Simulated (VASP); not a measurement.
InAg3: electric field gradients with PBEsol

InAg3:

```xyz
4
Lattice="4.1440 0.0000 0.0000 0.0000 4.1440 0.0000 0.0000 0.0000 4.1440" Properties=species:S:1:pos:R:3 pbc="T T T"
In    0.0000    0.0000    0.0000
Ag    0.0000    2.0720    2.0720
Ag    2.0720    0.0000    2.0720
Ag    2.0720    2.0720    0.0000
```

```yaml
Program: VASP 6.6.1
Task: electric field gradients
Functional: PBEsol
Potentials_or_basis: VASP PAW PBE potentials, release 64 (In_d, Ag)
Cutoff: 520 eV
k_mesh: 9 × 9 × 9
Occupations: fermi-dirac, width 0.05 eV
Spin: no spin polarisation
Dipole_correction: no
Further_INCAR_settings: ALGO = Normal; EDIFF = 1e-08; NBANDS = 31
```

| Item | Value |
| --- | --- |
| Pressure | -0.4 GPa |
| Band gap on the k mesh | none (metal or under the smearing width) |

Levels at points of the mesh, in eV from the Fermi level:
```
           k point  band 21  band 22  band 23  band 24  band 25  band 26
(0.00, 0.00, 0.00)    -3.34    -0.33    -0.33    -0.33     3.00     4.71
```

Electric field gradients, principal values (V/Å²):
```
atom     Vxx     Vyy      Vzz
1 In   0.000   0.000    0.000
2 Ag  12.138  12.138  -24.276
3 Ag  12.138  12.138  -24.276
4 Ag  12.138  12.138  -24.276
```

Run time: 33 s on 1 thread of Intel(R) Xeon(R) Platinum 8488C (Sapphire Rapids), on a shared host, peak memory 0.21 GiB.

Caveat: the PAW data sets were made with another functional, which shifts forces and pressure a little.
